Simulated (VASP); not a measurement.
# GaN (P6_3mc) in VASP: single point with PBE

Aim: the single point of GaN with PBE.

Everything below comes from runs of VASP 6.6.1. Logs are shortened: lines on timing, memory, paths and dates and some standing lists are left out, and cuts for length are marked.

**1. The cell of the first run**

It takes space group P6_3mc (No. 186, hexagonal). The conventional cell has a = 3.219 Å, b = 3.219 Å, c = 5.244 Å, α = 90.00°, β = 90.00°, γ = 120.00°. Within 2.6 Å of Ga (site symmetry 3m) lie 4 N at 1.97 to 1.98 Å. Within 2.6 Å of N (site symmetry 3m) lie 4 Ga at 1.97 to 1.98 Å.

**2. Single point, PBE**

INCAR

```
PREC = Accurate
ENCUT = 910
EDIFF = 1E-6
ISMEAR = 0
SIGMA = 0.01
LREAL = Auto
LASPH = True
NELM = 120
ALGO = Normal
ISIF = 2
LWAVE = False
LCHARG = True
GGA = PE
LELF = True
LVHAR = True
NBANDS = 86
ISYM = 0
GGA_COMPAT = False
```

KPOINTS

```
Automatic mesh
0
Gamma
  1 1 2
  0.25 0.25 0.25
```

POSCAR

```
GaN
1.0
    6.4372426901      0.0000000029      0.0000000000
   -3.2186213475      5.5748156985      0.0000000000
    0.0000000000      0.0000000000      5.2435339950
Ga N
8 8
Direct
    0.3333333333      0.1666666667      0.4991368700
    0.1666666667      0.3333333333      0.9991368700
    0.3333333333      0.6666666667      0.4991368700
    0.1666666667      0.8333333333      0.9991368700
    0.8333333333      0.1666666667      0.4991368700
    0.6666666667      0.3333333333      0.9991368700
    0.8333333333      0.6666666667      0.4991368700
    0.6666666667      0.8333333333      0.9991368700
    0.3333333333      0.1666666667      0.8758631300
    0.1666666667      0.3333333333      0.3758631300
    0.3333333333      0.6666666667      0.8758631300
    0.1666666667      0.8333333333      0.3758631300
    0.8333333333      0.1666666667      0.8758631300
    0.6666666667      0.3333333333      0.3758631300
    0.8333333333      0.6666666667      0.8758631300
    0.6666666667      0.8333333333      0.3758631300
```

Potentials or basis: VASP PAW PBE potentials, release 64 (Ga_d, N_h).

On the command line:

```sh
$ cat potpaw_PBE.64/Ga_d/POTCAR potpaw_PBE.64/N_h/POTCAR > POTCAR
$ mpirun -np 1 vasp_std > vasp.out
```

OUTCAR:

```text
PREC = Accurate
   ENCUT = 910
   EDIFF = 1E-6
   ISMEAR = 0
   LREAL = Auto
   LASPH = True
   NELM = 120
   ISIF = 2
   GGA = PE
   ISYM = 0

 ion  position               nearest neighbor table
   1  0.333  0.167  0.499-  10 1.97  12 1.97  14 1.97   9 1.98
   2  0.167  0.333  0.999-   9 1.97  11 1.97  13 1.97  10 1.98
   3  0.333  0.667  0.499-  12 1.97  10 1.97  16 1.97  11 1.98
   4  0.167  0.833  0.999-  11 1.97   9 1.97  15 1.97  12 1.98
   5  0.833  0.167  0.499-  14 1.97  16 1.97  10 1.97  13 1.98
   6  0.667  0.333  0.999-  13 1.97  15 1.97   9 1.97  14 1.98
[... 8 lines left out ...]
  15  0.833  0.667  0.876-   8 1.97   6 1.97   4 1.97   7 1.98
  16  0.667  0.833  0.376-   7 1.97   5 1.97   3 1.97   8 1.98

IMPORTANT INFORMATION: All symmetrisations will be switched off!
NOSYMM: (Re-)initialisation of all symmetry stuff for point group C_1.

----------------------------------------------------------------------------------------

                                     Primitive cell

  volume of cell :     188.1718

  direct lattice vectors                    reciprocal lattice vectors
     6.437242690  0.000000003  0.000000000     0.155346015  0.089689064  0.000000000
    -3.218621348  5.574815699  0.000000000    -0.000000000  0.179378127  0.000000000
     0.000000000  0.000000000  5.243533995     0.000000000  0.000000000  0.190711074

  length of vectors
     6.437242690  6.437242690  5.243533995     0.179378127  0.179378127  0.190711074

  position of ions in fractional coordinates (direct lattice)
     0.333333333  0.166666667  0.499136870
     0.166666667  0.333333333  0.999136870
     0.333333333  0.666666667  0.499136870
     0.166666667  0.833333333  0.999136870
     0.833333333  0.166666667  0.499136870
     0.666666667  0.333333333  0.999136870
[... 8 lines left out ...]
     0.833333333  0.666666667  0.875863130
     0.666666667  0.833333333  0.375863130

  ion indices of the primitive-cell ions
   primitive index   ion index
                 1           1
                 2           2
                 3           3
                 4           4
                 5           5
                 6           6
[... 8 lines left out ...]
                15          15
                16          16

----------------------------------------------------------------------------------------

 KPOINTS: Automatic mesh

Automatic generation of k-mesh.
 Grid dimensions read from file:
 generate k-points for:    1    1    2

 Generating k-lattice:

  Cartesian coordinates                     Fractional coordinates (reciprocal lattice)
     0.155346015  0.089689064  0.000000000     1.000000000  0.000000000  0.000000000
    -0.000000000  0.179378127  0.000000000    -0.000000000  1.000000000  0.000000000
     0.000000000  0.000000000  0.095355537     0.000000000  0.000000000  0.500000000

  Length of vectors
     0.179378127  0.179378127  0.095355537

  Shift w.r.t. Gamma in fractional coordinates (k-lattice)
     0.250000000  0.250000000  0.250000000

 Subroutine IBZKPT returns following result:
 ===========================================

 Found     12 irreducible k-points:

 Following reciprocal coordinates:
            Coordinates               Weight
  0.250000  0.250000  0.125000      2.000000
 -0.250000  0.500000  0.125000      2.000000
  0.500000  0.250000  0.125000      2.000000
 -0.250000 -0.250000  0.125000      2.000000
  0.250000  0.500000  0.125000      2.000000
  0.500000 -0.250000  0.125000      2.000000
  0.250000  0.250000 -0.375000      2.000000
 -0.250000  0.500000 -0.375000      2.000000
  0.500000  0.250000 -0.375000      2.000000
 -0.250000 -0.250000 -0.375000      2.000000
  0.250000  0.500000 -0.375000      2.000000
  0.500000 -0.250000 -0.375000      2.000000
   k-points           NKPTS =     12   k-points in BZ     NKDIM =     12   number of bands    NBANDS=     86
   number of dos      NEDOS =    301   number of ions     NIONS =     16
   total plane-waves  NPLWV = 221184
   dimension x,y,z NGX =    64 NGY =   64 NGZ =   54
   dimension x,y,z NGXF=   128 NGYF=  128 NGZF=  108
   ions per type =               8   8
   NGX,Y,Z   is equivalent  to a cutoff of  16.53, 16.53, 17.12 a.u.
   NGXF,Y,Z  is equivalent  to a cutoff of  33.06, 33.06, 34.24 a.u.
 SYSTEM =  unknown system
   PREC   = accura    normal or accurate (medium, high low for compatibility)
   ISTART =      0    job   : 0-new  1-cont  2-samecut
   ICHARG =      2    charge: 1-file 2-atom 10-const
   ISPIN  =      1    spin polarized calculation?
   LNONCOLLINEAR =      F non collinear calculations
   LSORBIT =      F    spin-orbit coupling
   LASPH  =      T    aspherical Exc in radial PAW
   ENCUT  =  910.0 eV  66.88 Ry    8.18 a.u.  15.83 15.83 12.90*2*pi/ulx,y,z
   NELM   =    120;   NELMIN=  2; NELMDL= -5     # of ELM steps
   EDIFF  = 0.1E-05   stopping-criterion for ELM
   LREAL  =      T    real-space projection
   EDIFFG = 0.1E-04   stopping-criterion for IOM
   NSW    =      0    number of steps for IOM
   IBRION =     -1    ionic relax: 0-MD 1-quasi-New 2-CG
   NFREE  =      0    steps in history (QN), initial steepest desc. (CG)
   ISIF   =      2    stress and relaxation
   ISYM   =      0    0-nonsym 1-usesym 2-fastsym
   POTIM  = 0.5000    time-step for ionic-motion
   TEBEG  =    0.0;   TEEND  =   0.0 temperature during run
   PSTRESS=    0.0 pullay stress
   NELECT =     144.0000    total number of electrons
   NUPDOWN=      -1.0000    fix difference up-down
   EMIN   =  10.00;   EMAX   =-10.00  energy-range for DOS
   EFERMI =   0.00;   METHOD = LEGACY
   ISMEAR =     0;   SIGMA  =   0.01  broadening in eV -4-tet -1-fermi 0-gaus
   EFERMI_NEDOS =   21; number of points for ismear=-14 and -15
   IALGO  =     38    algorithm
   IMIX   =      4    mixing-type and parameters
     AMIX     =   0.40;   BMIX     =  1.00
     AMIX_MAG =   1.60;   BMIX_MAG =  1.00
  volume/ion in A,a.u.               =      11.76        79.37
  Fermi-wavevector in a.u.,A,eV,Ry     =   1.497422  2.829717 30.507965  2.242272
  Thomas-Fermi vector in A             =   2.609312
   LORBIT       =      0    0 simple, 1 ext, 2 COOP (PROOUT), +10 PAW based schemes
   GGA     = PE    functional components
   LHFCALC =     F    Hartree Fock is set to
   AEXX    =    0.0000 exact exchange contribution
   IVDW    =     0    specifies the selected vdW correction
   LEPSILON=     F    determine dielectric tensor
   LRPA    =     F    only Hartree local field effects (RPA)
 non-spin polarized calculation
 Gauss-broadening in eV      SIGMA  =   0.01
  energy-cutoff  :      910.00
  volume of cell :      188.17
 maximum number of plane-waves:     11731
   NGX = 31   NGY = 31   NGZ = 25

 number of electron     144.0000030 magnetization

 Free energy of the ion-electron system (eV)
  ---------------------------------------------------
  ext. energy  EPLUGINS =         0.00000000
  ---------------------------------------------------
  free energy    TOTEN  =       -99.32408058 eV

  energy without entropy =      -99.32408058  energy(sigma->0) =      -99.32408058

 E-fermi :   4.8133     XC(G=0): -11.5441

 val. band max:        4.6947291795   @ k =   0.5000   0.2500   0.1250
 cond. band min:       9.2044146363   @ k =  -0.2500   0.5000   0.1250
 fundamental gap:      4.5096854568
 Fermi energy:         4.8133068403

 k-point     1 :       0.2500    0.2500    0.1250
  band No.  band energies     occupation
      1     -10.0913      2.00000
      2      -9.8065      2.00000
      3      -9.8065      2.00000
      4      -9.5804      2.00000
      5      -9.5690      2.00000
      6      -9.5276      2.00000
[... 76 lines left out ...]
     83      12.7792      0.00000
     84      13.0178      0.00000

 k-point     2 :      -0.2500    0.5000    0.1250
  band No.  band energies     occupation
      1     -10.0913      2.00000
      2      -9.8065      2.00000
      3      -9.8065      2.00000
      4      -9.5804      2.00000
      5      -9.5690      2.00000
      6      -9.5276      2.00000
[... 859 lines left out ...]
     83      12.5049      0.00000
     84      12.5054      0.00000

 k-point    12 :       0.5000   -0.2500   -0.3750
  band No.  band energies     occupation
      1      -9.8776      2.00000
      2      -9.6766      2.00000
      3      -9.6765      2.00000
      4      -9.6632      2.00000
      5      -9.5619      2.00000
      6      -9.5619      2.00000
[... 76 lines left out ...]
     83      12.5049      0.00000
     84      12.5051      0.00000
 [bands above 84 left out]

------------------------ aborting loop because EDIFF is reached ----------------------------------------

  FORCE on cell =-STRESS in cart. coord.  units (eV):
  Direction    XX          YY          ZZ          XY          YZ          ZX
  --------------------------------------------------------------------------------------
  -------------------------------------------------------------------------------------
  Total       -2.2310317     -2.2310300      1.4379119     -0.0000143     -0.0000144      0.0000035
  in kB      -18.9959860    -18.9959718     12.2430149     -0.0001220     -0.0001224      0.0000300
  external PRESSURE =      -8.5829810 kB  Pullay stress =       0.0000000 kB

 VOLUME and BASIS-vectors are now :
 -----------------------------------------------------------------------------
  energy-cutoff  :      910.00
  volume of cell :      188.17
      direct lattice vectors                 reciprocal lattice vectors
     6.437242690  0.000000003  0.000000000     0.155346015  0.089689064  0.000000000
    -3.218621348  5.574815699  0.000000000    -0.000000000  0.179378127  0.000000000
     0.000000000  0.000000000  5.243533995     0.000000000  0.000000000  0.190711074

 POSITION                                       TOTAL-FORCE (eV/Angst)
 -----------------------------------------------------------------------------------
      1.60931      0.92914      2.61724         0.000013      0.000014     -0.064623
     -0.00000      1.85827      5.23901         0.000001     -0.000008     -0.064628
     -0.00000      3.71654      2.61724         0.000001     -0.000006     -0.064631
     -1.60931      4.64568      5.23901        -0.000009      0.000003     -0.064649
      4.82793      0.92914      2.61724         0.000001      0.000008     -0.064632
      3.21862      1.85827      5.23901        -0.000010      0.000008     -0.064640
[... 8 lines left out ...]
      3.21862      3.71654      4.59262        -0.000023     -0.000037      0.064586
      1.60931      4.64568      1.97085         0.000019     -0.000003      0.064637
 -----------------------------------------------------------------------------------
    total drift:                                0.000027     -0.000032      0.010466

  FREE ENERGIE OF THE ION-ELECTRON SYSTEM (eV)
  ---------------------------------------------------
  free  energy   TOTEN  =       -99.3240805769 eV

  energy  without entropy=      -99.3240805769  energy(sigma->0) =      -99.32408058
```

Run time: 24 min. Hardware: 1 thread of Intel Xeon Platinum 8259CL at 2.50GHz (Skylake/Cascade Lake), shared host; peak memory 0.65 GiB.

What came out:

- Free energy: -99.3241 eV
- Pressure: -0.9 GPa
- Largest force: 0.065 eV/Å
- Band gap on the k mesh: 4.51 eV

Forces in eV/Å, atoms in the order of the input:
```
Ga   0.000  0.000 -0.065
Ga   0.000  0.000 -0.065
Ga   0.000  0.000 -0.065
Ga   0.000  0.000 -0.065
Ga   0.000  0.000 -0.065
Ga   0.000  0.000 -0.065
Ga   0.000  0.000 -0.065
Ga   0.000  0.000 -0.065
N    0.000  0.000  0.065
N    0.000  0.000  0.065
N    0.000  0.000  0.065
N    0.000  0.000  0.065
N    0.000  0.000  0.065
N    0.000  0.000  0.065
N    0.000  0.000  0.065
N    0.000  0.000  0.065
```

Levels at points of the mesh, in eV from the valence-band top:
| k point | band 68 | band 69 | band 70 | band 71 | band 72 | band 73 | band 74 | band 75 | band 76 | band 77 |
| --- | --- | --- | --- | --- | --- | --- | --- | --- | --- | --- |
| (0.25, 0.25, 0.12) | -0.68 | -0.52 | -0.52 | -0.09 | 0.00 | 4.51 | 5.52 | 5.52 | 6.02 | 6.56 |

Caveat: the k points lie up to 1.13 Å⁻¹ apart; the cutoff is under 1.25 times the usual one of these potentials, so pressure, stress and relaxed cells hold a basis-set (Pulay) error; a shifted mesh leaves out Γ, where band edges can lie. A k mesh can miss the band edges.
